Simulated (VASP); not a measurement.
# KCdCO3F (P-6m2) in VASP: single point with LDA

Aim: the single point of KCdCO3F with LDA.

Program: VASP 6.6.1. These are calculated values, not measurements. Logs are shortened: lines on timing, memory, paths and dates and some standing lists are left out, and cuts for length are marked.

## 1. The cell of the first run

Symmetry: P-6m2, No. 187, hexagonal system. The conventional cell has a = 5.063 Å, b = 5.063 Å, c = 4.372 Å, α = 90.00°, β = 90.00°, γ = 120.00°. Within 3.7 Å of K (site symmetry -6m2) lie 6 O at 2.73 Å and 3 F at 2.92 Å and 6 Cd at 3.65 Å and 6 C at 3.65 Å. Within 3.0 Å of Cd (site symmetry -6m2) lie 2 F at 2.19 Å and 6 O at 2.54 Å and 3 C at 2.92 Å. Within 1.7 Å of C (site symmetry -6m2) lie 3 O at 1.29 Å. Within 1.7 Å of O (site symmetry mm2) lie 1 C at 1.29 Å. F (site symmetry -6m2) has 2 Cd at 2.19 Å and 3 K at 2.92 Å within 3.0 Å.

## 2. Single point, LDA (13.87 Å³/atom)

INCAR reads:

```
ALGO = Normal
EDIFF = 1E-6
ENCUT = 520
GGA = CA
ISIF = 2
ISMEAR = 0
LASPH = T
LCHARG = T
LELF = T
LREAL = F
LVHAR = T
LWAVE = F
NBANDS = 34
NELM = 60
PREC = Accurate
SIGMA = 0.01
```

KPOINTS reads:

```
k-points
0
Gamma
  6 6 6
```

POSCAR reads:

```
KCdCO3F
1.0
    5.0630347401      0.0000000000      0.0000000000
   -2.5315173701      4.3847167052      0.0000000000
    0.0000000000      0.0000000000      4.3724953593
K Cd C O F
1 1 1 3 1
Direct
    0.0000000000      0.0000000000      0.0000000000
    0.6666666667      0.3333333333      0.5000000000
    0.3333333333      0.6666666667      0.5000000000
    0.1862565395      0.3725130789      0.5000000000
    0.1862565395      0.8137434605      0.5000000000
    0.6274869211      0.8137434605      0.5000000000
    0.6666666667      0.3333333333      0.0000000000
```

Potentials or basis: VASP PAW LDA potentials, release 64 (K_sv, Cd, C, O, F).

Launch:

```console
> cat potpaw_LDA.64/K_sv/POTCAR potpaw_LDA.64/Cd/POTCAR potpaw_LDA.64/C/POTCAR potpaw_LDA.64/O/POTCAR potpaw_LDA.64/F/POTCAR > POTCAR
> mpirun -np 1 vasp_std > vasp.out
```

OUTCAR:

```text
EDIFF = 1E-6
   ENCUT = 520
   GGA = CA
   ISIF = 2
   ISMEAR = 0
   LASPH = T
   LREAL = F
   NELM = 60
   PREC = Accurate

 ion  position               nearest neighbor table
   1  0.000  0.000  0.000-   6 2.73   6 2.73   4 2.73   4 2.73   5 2.73   5 2.73   2 3.65   2 3.65
                             2 3.65   2 3.65   2 3.65   2 3.65
   2  0.667  0.333  0.500-   7 2.19   7 2.19   4 2.54   5 2.54   4 2.54   5 2.54   6 2.54   6 2.54
                             3 2.92   3 2.92   3 2.92   1 3.65   1 3.65   1 3.65   1 3.65   1 3.65
   3  0.333  0.667  0.500-   5 1.29   6 1.29   4 1.29   2 2.92   2 2.92   2 2.92
   4  0.186  0.373  0.500-   3 1.29   2 2.54   2 2.54   1 2.73   1 2.73
   5  0.186  0.814  0.500-   3 1.29   2 2.54   2 2.54   1 2.73   1 2.73
   6  0.627  0.814  0.500-   3 1.29   2 2.54   2 2.54   1 2.73   1 2.73
   7  0.667  0.333  0.000-   2 2.19   2 2.19

  LATTYP: Found a hexagonal cell.
 ALAT       =     5.0630347401
 C/A-ratio  =     0.8636115657

  Lattice vectors:

 A1 = (   5.0630347401,   0.0000000000,   0.0000000000)
 A2 = (  -2.5315173701,   4.3847167052,   0.0000000000)
 A3 = (   0.0000000000,   0.0000000000,   4.3724953593)

Analysis of symmetry for initial positions (statically):
=====================================================================
 Subroutine PRICEL returns:
 Original cell was already a primitive cell.

 Routine SETGRP: Setting up the symmetry group for a
 hexagonal supercell.

 Subroutine GETGRP returns: Found 12 space group operations
 (whereof 12 operations were pure point group operations)
 out of a pool of 24 trial point group operations.

The static configuration has the point symmetry D_3h.

Analysis of symmetry for dynamics (positions and initial velocities):
=====================================================================
 Subroutine PRICEL returns:
 Original cell was already a primitive cell.

 Routine SETGRP: Setting up the symmetry group for a
 hexagonal supercell.

 Subroutine GETGRP returns: Found 12 space group operations
 (whereof 12 operations were pure point group operations)
 out of a pool of 24 trial point group operations.

The dynamic configuration has the point symmetry D_3h.

 Subroutine INISYM returns: Found 12 space group operations
 (whereof 12 operations are pure point group operations),
 and found     1 'primitive' translations

[... 109 lines left out ...]
   NFREE  =      0    steps in history (QN), initial steepest desc. (CG)
   ISIF   =      2    stress and relaxation
   ISYM   =      2    0-nonsym 1-usesym 2-fastsym
   POTIM  = 0.5000    time-step for ionic-motion
   TEBEG  =    0.0;   TEEND  =   0.0 temperature during run
   PSTRESS=    0.0 pullay stress
   NELECT =      50.0000    total number of electrons
   NUPDOWN=      -1.0000    fix difference up-down
   EMIN   =  10.00;   EMAX   =-10.00  energy-range for DOS
   EFERMI =   0.00;   METHOD = LEGACY
   ISMEAR =     0;   SIGMA  =   0.01  broadening in eV -4-tet -1-fermi 0-gaus
   EFERMI_NEDOS =   21; number of points for ismear=-14 and -15
   IALGO  =     38    algorithm
   IMIX   =      4    mixing-type and parameters
     AMIX     =   0.40;   BMIX     =  1.00
     AMIX_MAG =   1.60;   BMIX_MAG =  1.00
  volume/ion in A,a.u.               =      13.87        93.58
  Fermi-wavevector in a.u.,A,eV,Ry     =   1.312313  2.479913 23.431497  1.722166
  Thomas-Fermi vector in A             =   2.442714
   LORBIT       =      0    0 simple, 1 ext, 2 COOP (PROOUT), +10 PAW based schemes
   GGA     = CA    functional components
   LHFCALC =     F    Hartree Fock is set to
   AEXX    =    0.0000 exact exchange contribution
   IVDW    =     0    specifies the selected vdW correction
   LEPSILON=     F    determine dielectric tensor
   LRPA    =     F    only Hartree local field effects (RPA)
 non-spin polarized calculation
 Gauss-broadening in eV      SIGMA  =   0.01
  energy-cutoff  :      520.00
  volume of cell :       97.07
 maximum number of plane-waves:      2644
 NGX is ok and might be reduce to    40
   NGX = 19   NGY = 19   NGZ = 17

 number of electron      49.9999994 magnetization

 Free energy of the ion-electron system (eV)
  ---------------------------------------------------
  ext. energy  EPLUGINS =         0.00000000
  ---------------------------------------------------
  free energy    TOTEN  =       -44.41524938 eV

  energy without entropy =      -44.41524938  energy(sigma->0) =      -44.41524938

 E-fermi :  -0.0185     XC(G=0): -10.1389

 val. band max:       -0.1228350717   @ k =   0.0000   0.0000   0.5000
 cond. band min:       1.6473558593   @ k =   0.0000   0.0000   0.0000
 fundamental gap:      1.7701909310
 Fermi energy:        -0.0185210794

 k-point     1 :       0.0000    0.0000    0.0000
  band No.  band energies     occupation
      1     -27.2421      2.00000
      2     -21.8308      2.00000
      3     -21.5701      2.00000
      4     -18.4911      2.00000
      5     -18.4911      2.00000
      6     -11.0591      2.00000
[... 877 lines left out ...]
     33      10.2498      0.00000
     34      10.5504      0.00000

 [... further k-points ...]

------------------------ aborting loop because EDIFF is reached ----------------------------------------

  FORCE on cell =-STRESS in cart. coord.  units (eV):
  Direction    XX          YY          ZZ          XY          YZ          ZX
  --------------------------------------------------------------------------------------
  -------------------------------------------------------------------------------------
  Total       -2.4392749     -2.4392749     -1.4040673      0.0000000      0.0000000      0.0000000
  in kB      -40.2614613    -40.2614613    -23.1748382      0.0000000      0.0000000      0.0000000
  external PRESSURE =     -34.5659203 kB  Pullay stress =       0.0000000 kB

 VOLUME and BASIS-vectors are now :
 -----------------------------------------------------------------------------
  energy-cutoff  :      520.00
  volume of cell :       97.07
      direct lattice vectors                 reciprocal lattice vectors
     5.063034740  0.000000000  0.000000000     0.197510002  0.114032453  0.000000000
    -2.531517370  4.384716705  0.000000000     0.000000000  0.228064905  0.000000000
     0.000000000  0.000000000  4.372495359     0.000000000  0.000000000  0.228702358

 POSITION                                       TOTAL-FORCE (eV/Angst)
 -----------------------------------------------------------------------------------
      0.00000      0.00000      0.00000        -0.000000      0.000000     -0.000000
      2.53152      1.46157      2.18625         0.000000      0.000000     -0.000000
     -0.00000      2.92314      2.18625         0.000000      0.000000     -0.000000
      0.00000      1.63336      2.18625        -0.000000      0.182729     -0.000000
     -1.11698      3.56803      2.18625         0.158248     -0.091364      0.000000
      1.11698      3.56803      2.18625        -0.158248     -0.091364      0.000000
      2.53152      1.46157      0.00000         0.000000      0.000000     -0.000000
 -----------------------------------------------------------------------------------
    total drift:                               -0.000006      0.000003      0.000000

  FREE ENERGIE OF THE ION-ELECTRON SYSTEM (eV)
  ---------------------------------------------------
  free  energy   TOTEN  =       -44.4152493823 eV

  energy  without entropy=      -44.4152493823  energy(sigma->0) =      -44.41524938
```

Wall time 61 s (1 thread of Intel Xeon 6975P-C (Granite Rapids), shared host); peak memory 0.25 GiB.

Results:

```
Free energy            : -44.4152 eV
Pressure               : -3.5 GPa
Largest force          : 0.183 eV/Å
Band gap on the k mesh : 1.77 eV (least direct gap 1.78 eV)
```

Forces on the atoms (eV/Å):
```
K    0.000  0.000  0.000
Cd   0.000  0.000  0.000
C    0.000  0.000  0.000
O    0.000  0.183  0.000
O    0.158 -0.091  0.000
O   -0.158 -0.091  0.000
F    0.000  0.000  0.000
```

Stress tensor (GPa, compression positive):
```
-4.03  0.00  0.00
 0.00 -4.03  0.00
 0.00  0.00 -2.32
```

Caveat: the cell stands under tension. A k mesh can miss the band edges.
